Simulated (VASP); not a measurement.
# SrSbO3 (P1) in VASP: a series of runs

The runs below take SrSbO3 through single point, with r2SCAN.

All numbers are computed with VASP 6.6.1; they aren't measurements. Logs are shortened: lines on timing, memory, paths and dates and some standing lists are left out, and cuts for length are marked.

## (1) The cell of the first run

The typed cell holds 5 atoms: a = 4.248 Å, b = 4.243 Å, c = 4.254 Å, α = 88.75°, β = 88.80°, γ = 90.22°.

## (2) Single point, r2SCAN

File POSCAR:

```
SrSbO3
1.0
    4.2475670319     -0.0085756594      0.0445554923
   -0.0085756594      4.2425054960      0.0463524873
    0.0445554923      0.0463524873      4.2531277330
Sr Sb O
1 1 3
Direct
    0.9933200000      0.0016200000      0.9992200000
    0.4977400000      0.4990800000      0.4973700000
    0.4886300000      0.4952000000      0.0012200000
    0.5056100000      0.0002900000      0.5092400000
    0.9991500000      0.4871800000      0.4972600000
```

File INCAR.step1:

```
SYSTEM = SrSbO3
PREC = Accurate
ENCUT = 520
ISMEAR = 1
SIGMA = 0.1
LREAL = .FALSE.
LASPH = .TRUE.
NELM = 80
NBANDS = 24
GGA = PE
ALGO = Normal
EDIFF = 1E-4
LWAVE = .TRUE.
LCHARG = .FALSE.
```

File INCAR.step2:

```
SYSTEM = SrSbO3
PREC = Accurate
ENCUT = 520
EDIFF = 1E-6
ISMEAR = 1
SIGMA = 0.1
LREAL = .FALSE.
LASPH = .TRUE.
NELM = 80
ALGO = Normal
ISIF = 2
LWAVE = .FALSE.
LCHARG = .FALSE.
METAGGA = R2SCAN
LMIXTAU = .TRUE.
NBANDS = 24
ISTART = 1
```

File KPOINTS:

```
Automatic mesh
0
G
  4 4 4
  0 0 0
```

Potentials or basis: VASP PAW PBE potentials, release 64 (Sr_sv, Sb, O).

On the command line:

```
$ cat potpaw_PBE.64/Sr_sv/POTCAR potpaw_PBE.64/Sb/POTCAR potpaw_PBE.64/O/POTCAR > POTCAR
$ cp INCAR.step1 INCAR
$ mpirun -np 1 vasp_std > vasp.out
$ cp INCAR.step2 INCAR
$ mpirun -np 1 vasp_std > vasp.out
```

OUTCAR:

```text
SYSTEM = SrSbO3
   PREC = Accurate
   ENCUT = 520
   EDIFF = 1E-6
   ISMEAR = 1
   LREAL = .FALSE.
   LASPH = .TRUE.
   NELM = 80
   ISIF = 2
   METAGGA = R2SCAN
   ISTART = 1

 ion  position               nearest neighbor table
   1  0.993  0.002  0.999-   5 2.93   3 2.96   4 2.97   4 2.97   4 2.98   5 2.99   3 3.00   5 3.01
                             3 3.01   3 3.03   5 3.09   4 3.10   2 3.61   2 3.63   2 3.66   2 3.67
   2  0.498  0.499  0.497-   3 2.11   4 2.12   5 2.12   4 2.13   5 2.13   3 2.14   1 3.61   1 3.63
                             1 3.66   1 3.67   1 3.70   1 3.71   1 3.73   1 3.73
   3  0.489  0.495  0.001-   2 2.11   2 2.14   1 2.96   1 3.00   1 3.01   1 3.03
   4  0.506  0.000  0.509-   2 2.12   2 2.13   1 2.97   1 2.97   1 2.98   1 3.10
   5  0.999  0.487  0.497-   2 2.12   2 2.13   1 2.93   1 2.99   1 3.01   1 3.09

  LATTYP: Found a triclinic cell.
 ALAT       =     5.9420098418
 B/A-ratio  =     0.7140290046
 C/A-ratio  =     0.7148775382
 COS(alpha) =     0.0039252513
 COS(beta)  =     0.0177927301
 COS(gamma) =     0.6984239743

  Lattice vectors:

 A1 = (   0.0531311517,  -4.1961530087,   4.2067752457)
 A2 = (   0.0085756594,  -4.2425054960,  -0.0463524873)
 A3 = (   4.2475670319,  -0.0085756594,   0.0445554923)

Analysis of symmetry for initial positions (statically):
=====================================================================
 Subroutine PRICEL returns:
 Original cell was already a primitive cell.

 Routine SETGRP: Setting up the symmetry group for a
 triclinic supercell.

 Subroutine GETGRP returns: Found  1 space group operations
 (whereof  1 operations were pure point group operations)
 out of a pool of  2 trial point group operations.

The static configuration has the point symmetry C_1 .

Analysis of symmetry for dynamics (positions and initial velocities):
=====================================================================
 Subroutine PRICEL returns:
 Original cell was already a primitive cell.

 Routine SETGRP: Setting up the symmetry group for a
 triclinic supercell.

 Subroutine GETGRP returns: Found  1 space group operations
 (whereof  1 operations were pure point group operations)
 out of a pool of  2 trial point group operations.

The dynamic configuration has the point symmetry C_1 .

 Subroutine INISYM returns: Found  1 space group operations
 (whereof  1 operations are pure point group operations),
 and found     1 'primitive' translations

----------------------------------------------------------------------------------------

                                     Primitive cell

  volume of cell :      76.6249

  direct lattice vectors                    reciprocal lattice vectors
     4.247567032 -0.008575659  0.044555492     0.235455839  0.000502952 -0.002472102
    -0.008575659  4.242505496  0.046352487     0.000502952  0.235738916 -0.002574457
     0.044555492  0.046352487  4.253127733    -0.002472102 -0.002574457  0.235175038

  length of vectors
     4.247809368  4.242767373  4.253613671     0.235469353  0.235753509  0.235202121

  position of ions in fractional coordinates (direct lattice)
     0.993320000  0.001620000  0.999220000
     0.497740000  0.499080000  0.497370000
     0.488630000  0.495200000  0.001220000
     0.505610000  0.000290000  0.509240000
     0.999150000  0.487180000  0.497260000

  ion indices of the primitive-cell ions
   primitive index   ion index
                 1           1
                 2           2
                 3           3
                 4           4
                 5           5

----------------------------------------------------------------------------------------

 KPOINTS: Automatic mesh

Automatic generation of k-mesh.
 Grid dimensions read from file:
 generate k-points for:    4    4    4

 Generating k-lattice:

  Cartesian coordinates                     Fractional coordinates (reciprocal lattice)
     0.058863960  0.000125738 -0.000618025     0.250000000 -0.000000000  0.000000000
     0.000125738  0.058934729 -0.000643614    -0.000000000  0.250000000 -0.000000000
    -0.000618025 -0.000643614  0.058793760    -0.000000000 -0.000000000  0.250000000

  Length of vectors
     0.058867338  0.058938377  0.058800530

  Shift w.r.t. Gamma in fractional coordinates (k-lattice)
     0.000000000  0.000000000  0.000000000

 Subroutine IBZKPT returns following result:
 ===========================================

 Found     36 irreducible k-points:

 Following reciprocal coordinates:
            Coordinates               Weight
  0.000000  0.000000  0.000000      1.000000
  0.250000 -0.000000 -0.000000      2.000000
  0.500000 -0.000000 -0.000000      1.000000
 -0.000000  0.250000  0.000000      2.000000
  0.250000  0.250000  0.000000      2.000000
  0.500000  0.250000 -0.000000      2.000000
[... 16 lines left out ...]
  0.000000 -0.250000  0.250000      2.000000
  0.250000 -0.250000  0.250000      2.000000
 [... further k-points ...]
   k-points           NKPTS =     36   k-points in BZ     NKDIM =     36   number of bands    NBANDS=     24
   number of dos      NEDOS =    301   number of ions     NIONS =      5
   total plane-waves  NPLWV =  32768
   dimension x,y,z NGX =    32 NGY =   32 NGZ =   32
   dimension x,y,z NGXF=    64 NGYF=   64 NGZF=   64
   ions per type =               1   1   3
   NGX,Y,Z   is equivalent  to a cutoff of  12.52, 12.54, 12.51 a.u.
   NGXF,Y,Z  is equivalent  to a cutoff of  25.05, 25.08, 25.01 a.u.
 SYSTEM =  SrSbO3
   PREC   = accura    normal or accurate (medium, high low for compatibility)
   ISTART =      1    job   : 0-new  1-cont  2-samecut
   ICHARG =      0    charge: 1-file 2-atom 10-const
   ISPIN  =      1    spin polarized calculation?
   LNONCOLLINEAR =      F non collinear calculations
   LSORBIT =      F    spin-orbit coupling
   LASPH  =      T    aspherical Exc in radial PAW
   ENCUT  =  520.0 eV  38.22 Ry    6.18 a.u.   7.90  7.89  7.91*2*pi/ulx,y,z
   NELM   =     80;   NELMIN=  2; NELMDL=  0     # of ELM steps
   EDIFF  = 0.1E-05   stopping-criterion for ELM
   LREAL  =      F    real-space projection
   EDIFFG = 0.1E-04   stopping-criterion for IOM
   NSW    =      0    number of steps for IOM
   IBRION =     -1    ionic relax: 0-MD 1-quasi-New 2-CG
   NFREE  =      0    steps in history (QN), initial steepest desc. (CG)
   ISIF   =      2    stress and relaxation
   ISYM   =      2    0-nonsym 1-usesym 2-fastsym
   POTIM  = 0.5000    time-step for ionic-motion
   TEBEG  =    0.0;   TEEND  =   0.0 temperature during run
   PSTRESS=    0.0 pullay stress
   NELECT =      33.0000    total number of electrons
   NUPDOWN=      -1.0000    fix difference up-down
   EMIN   =  10.00;   EMAX   =-10.00  energy-range for DOS
   EFERMI =   0.00;   METHOD = LEGACY
   ISMEAR =     1;   SIGMA  =   0.10  broadening in eV -4-tet -1-fermi 0-gaus
   EFERMI_NEDOS =   21; number of points for ismear=-14 and -15
   IALGO  =     38    algorithm
   IMIX   =      4    mixing-type and parameters
     AMIX     =   0.40;   BMIX     =  1.00
     AMIX_MAG =   1.60;   BMIX_MAG =  1.00
  volume/ion in A,a.u.               =      15.32       103.42
  Fermi-wavevector in a.u.,A,eV,Ry     =   1.236297  2.336263 20.795567  1.528431
  Thomas-Fermi vector in A             =   2.370912
   LORBIT       =      0    0 simple, 1 ext, 2 COOP (PROOUT), +10 PAW based schemes
   METAGGA = R2SCAN    functional components
   LHFCALC =     F    Hartree Fock is set to
   AEXX    =    0.0000 exact exchange contribution
   IVDW    =     0    specifies the selected vdW correction
   LEPSILON=     F    determine dielectric tensor
   LRPA    =     F    only Hartree local field effects (RPA)
 non-spin polarized calculation
 Methfessel and Paxton  Order N= 1 SIGMA  =   0.10
  energy-cutoff  :      520.00
  volume of cell :       76.62
 maximum number of plane-waves:      2080
   NGX = 15   NGY = 15   NGZ = 15

 number of electron      32.9999999 magnetization

 Free energy of the ion-electron system (eV)
  ---------------------------------------------------
  ext. energy  EPLUGINS =         0.00000000
  ---------------------------------------------------
  free energy    TOTEN  =       -69.41254904 eV

  energy without entropy =      -69.40988170  energy(sigma->0) =      -69.41165992

 E-fermi :   6.5483     XC(G=0): -10.7004

 val. band max:        5.9680873061   @ k =  -0.0000   0.5000   0.0000
 cond. band min:       6.5841718411   @ k =   0.2500   0.0000   0.5000
 fundamental gap:      0.6160845350
 Fermi energy:         6.5483319642

 k-point     1 :       0.0000    0.0000    0.0000
  band No.  band energies     occupation
      1     -31.4852      2.00000
      2     -15.4611      2.00000
      3     -13.4997      2.00000
      4     -13.4808      2.00000
      5     -12.8065      2.00000
      6     -12.7994      2.00000
[... 16 lines left out ...]
     23      10.6282      0.00000
     24      14.5556      0.00000

 k-point     2 :       0.2500   -0.0000   -0.0000
  band No.  band energies     occupation
      1     -31.4821      2.00000
      2     -15.3336      2.00000
      3     -13.8596      2.00000
      4     -13.4797      2.00000
      5     -12.7929      2.00000
      6     -12.7860      2.00000
[... 16 lines left out ...]
     23      11.1684      0.00000
     24      13.3849      0.00000

 k-point     3 :       0.5000   -0.0000   -0.0000
  band No.  band energies     occupation
      1     -31.4791      2.00000
      2     -15.1484      2.00000
      3     -14.2138      2.00000
      4     -13.4716      2.00000
      5     -12.7819      2.00000
      6     -12.7758      2.00000
[... 16 lines left out ...]
     23      11.7599      0.00000
     24      12.6456      0.00000
[... 514 lines left out ...]
 k-point    23 :       0.0000   -0.2500    0.2500
  band No.  band energies     occupation
      1     -31.4792      2.00000
      2     -15.1774      2.00000
      3     -14.0108      2.00000
      4     -13.6519      2.00000
      5     -12.7816      2.00000
      6     -12.6839      2.00000
[... 16 lines left out ...]
     23      11.4982      0.00000
     24      12.7213      0.00000

 k-point    24 :       0.2500   -0.2500    0.2500
  band No.  band energies     occupation
      1     -31.4764      2.00000
      2     -15.0164      2.00000
      3     -13.9417      2.00000
      4     -13.9086      2.00000
      5     -12.7627      2.00000
      6     -12.7492      2.00000
[... 16 lines left out ...]
     23      12.0911      0.00000
     24      12.9197      0.00000

 [... further k-points ...]

------------------------ aborting loop because EDIFF is reached ----------------------------------------

  FORCE on cell =-STRESS in cart. coord.  units (eV):
  Direction    XX          YY          ZZ          XY          YZ          ZX
  --------------------------------------------------------------------------------------
  -------------------------------------------------------------------------------------
  Total       -3.3402419     -3.2934530     -3.4185144      0.1289831     -0.5983473     -0.5928920
  in kB      -69.8423489    -68.8640234    -71.4789778      2.6969555    -12.5110654    -12.3969965
  external PRESSURE =     -70.0617834 kB  Pullay stress =       0.0000000 kB

 VOLUME and BASIS-vectors are now :
 -----------------------------------------------------------------------------
  energy-cutoff  :      520.00
  volume of cell :       76.62
      direct lattice vectors                 reciprocal lattice vectors
     4.247567032 -0.008575659  0.044555492     0.235455839  0.000502952 -0.002472102
    -0.008575659  4.242505496  0.046352487     0.000502952  0.235738916 -0.002574457
     0.044555492  0.046352487  4.253127733    -0.002472102 -0.002574457  0.235175038

 POSITION                                       TOTAL-FORCE (eV/Angst)
 -----------------------------------------------------------------------------------
      4.26370      0.04467      4.29414         0.019424      0.070875     -0.056292
      2.13206      2.13614      2.16069        -0.049141     -0.091267      0.149393
      2.07130      2.09675      0.04991         0.110004      0.053275     -0.016664
      2.17030      0.02050      2.18840        -0.027855     -0.158392     -0.088979
      4.26193      2.08134      2.18201        -0.052432      0.125509      0.012543
 -----------------------------------------------------------------------------------
    total drift:                                0.000273      0.000813     -0.001874

  FREE ENERGIE OF THE ION-ELECTRON SYSTEM (eV)
  ---------------------------------------------------
  free  energy   TOTEN  =       -69.4125490380 eV

  energy  without entropy=      -69.4098816971  energy(sigma->0) =      -69.41165992
```

It took 65 s on 1 thread of Intel Xeon 6975P-C (Granite Rapids), shared host; peak memory 0.22 GiB.

What came out:

```
Free energy            : -69.4125 eV
Pressure               : -7.0 GPa
Largest force          : 0.184 eV/Å
Band gap on the k mesh : zero (an odd number of electrons rules out a gap without spin polarisation)
```

Forces on the atoms (eV/Å):
```
Sr   0.019  0.071 -0.056
Sb  -0.049 -0.091  0.149
O    0.110  0.053 -0.017
O   -0.028 -0.158 -0.089
O   -0.052  0.126  0.013
```

Caveat: the k points lie up to 0.37 Å⁻¹ apart, too coarse for converged energies and pressures of a metal; the PAW data sets were made with another functional, which shifts forces and pressure a little; spin-orbit coupling is left out, which moves the levels of the heavy elements; an odd number of electrons without spin polarisation forces a metal; a magnetic or distorted state may lie lower.

## (3) Single point, r2SCAN

This run uses another cell than the first one, of 15.40 Å³/atom.

Edit POSCAR of step 2 so:

```diff
@@ -2,5 +2,5 @@
 1.0
-    4.2475670319     -0.0085756594      0.0445554923
-   -0.0085756594      4.2425054960      0.0463524873
-    0.0445554923      0.0463524873      4.2531277330
+    4.2546700000     -0.0085900000      0.0446300000
+   -0.0085900000      4.2496000000      0.0464300000
+    0.0446300000      0.0464300000      4.2602400000
 Sr Sb O
```

File INCAR.step1:

```
SYSTEM = SrSbO3
ALGO     = Normal         ! electronic algorithm
EDIFF    = 1E-4           ! SCF threshold, eV
ENCUT    = 520            ! plane-wave cutoff, eV
GGA      = PE             ! functional
ISMEAR   = 1              ! smearing method
LASPH    = .True.         ! aspherical terms in the spheres
LCHARG   = .False.        ! write CHGCAR
LREAL    = .False.        ! projectors in reciprocal space
LWAVE    = .True.         ! write WAVECAR
NBANDS   = 24             ! bands
NELM     = 60             ! most SCF steps
PREC     = Accurate       ! precision mode
SIGMA    = 0.1            ! smearing width, eV
```

File INCAR.step2:

```
SYSTEM = SrSbO3
ALGO     = Normal         ! electronic algorithm
EDIFF    = 1E-7           ! SCF threshold, eV
ENCUT    = 520            ! plane-wave cutoff, eV
ISIF     = 2              ! what is computed and relaxed
ISMEAR   = 1              ! smearing method
ISTART   = 1            
LASPH    = .True.         ! aspherical terms in the spheres
LCHARG   = .False.        ! write CHGCAR
LMIXTAU  = .True.       
LREAL    = .False.        ! projectors in reciprocal space
LWAVE    = .False.        ! write WAVECAR
METAGGA  = R2SCAN         ! meta-GGA
NBANDS   = 24             ! bands
NELM     = 60             ! most SCF steps
PREC     = Accurate       ! precision mode
SIGMA    = 0.1            ! smearing width, eV
```

File KPOINTS:

```
k-points
0
Gamma
  4 4 4
  0 0 0
```

Potentials or basis: VASP PAW PBE potentials, release 64 (Sr_sv, Sb, O).

On the command line:

```
$ cat potpaw_PBE.64/Sr_sv/POTCAR potpaw_PBE.64/Sb/POTCAR potpaw_PBE.64/O/POTCAR > POTCAR
$ cp INCAR.step1 INCAR
$ mpirun -np 1 vasp_std > vasp.out
$ cp INCAR.step2 INCAR
$ mpirun -np 1 vasp_std > vasp.out
```

Wall time 70 s (1 thread of Intel Xeon 6975P-C (Granite Rapids), shared host); peak memory 0.22 GiB.

It converged, with:

```
Free energy            : -69.3954 eV
Pressure               : -7.6 GPa
Largest force          : 0.182 eV/Å
Band gap on the k mesh : zero (an odd number of electrons rules out a gap without spin polarisation)
```

Forces on the atoms (eV/Å):
```
Sr   0.019  0.072 -0.057
Sb  -0.050 -0.094  0.146
O    0.110  0.053 -0.012
O   -0.028 -0.156 -0.089
O   -0.051  0.125  0.012
```

Stress tensor (GPa, compression positive):
```
-7.55  0.27 -1.24
 0.27 -7.46 -1.25
-1.24 -1.25 -7.71
```

Levels at points of the mesh, in eV from the Fermi level:
```
           k point  band 12  band 13  band 14  band 15  band 16  band 17  band 18  band 19  band 20  band 21
(0.00, 0.00, 0.00)    -4.26    -4.24    -4.20    -4.13    -4.06    -4.01     2.31     2.34     2.37     3.94
(0.50, 0.00, 0.00)    -4.76    -4.53    -4.51    -4.42    -4.24    -0.59     3.36     3.68     4.40     4.92
(0.00, 0.50, 0.00)    -4.75    -4.54    -4.52    -4.42    -4.24    -0.58     3.37     3.70     4.40     4.93
(0.50, 0.50, 0.00)    -4.90    -4.84    -4.81    -4.67    -3.36     1.60     3.33     3.44     4.14     4.39
(0.00, 0.00, 0.50)    -4.74    -4.52    -4.50    -4.35    -4.32    -0.59     3.34     3.65     4.41     4.89
(0.50, 0.00, 0.50)    -4.92    -4.83    -4.78    -4.67    -3.35     1.59     3.24     3.49     4.15     4.37
(0.00, 0.50, 0.50)    -4.91    -4.84    -4.79    -4.67    -3.35     1.61     3.24     3.50     4.15     4.38
(0.50, 0.50, 0.50)    -4.68    -4.66    -3.31    -3.30    -3.29     1.20     1.49     1.67     3.61     5.51
```

Caveat: the k points lie up to 0.37 Å⁻¹ apart, too coarse for converged energies and pressures of a metal; the PAW data sets were made with another functional, which shifts forces and pressure a little; spin-orbit coupling is left out, which moves the levels of the heavy elements; an odd number of electrons without spin polarisation forces a metal; a magnetic or distorted state may lie lower.

(Continued in part 2 of 3.)

The gap in the log of VASP goes by the Fermi energy; the results here count the filled bands.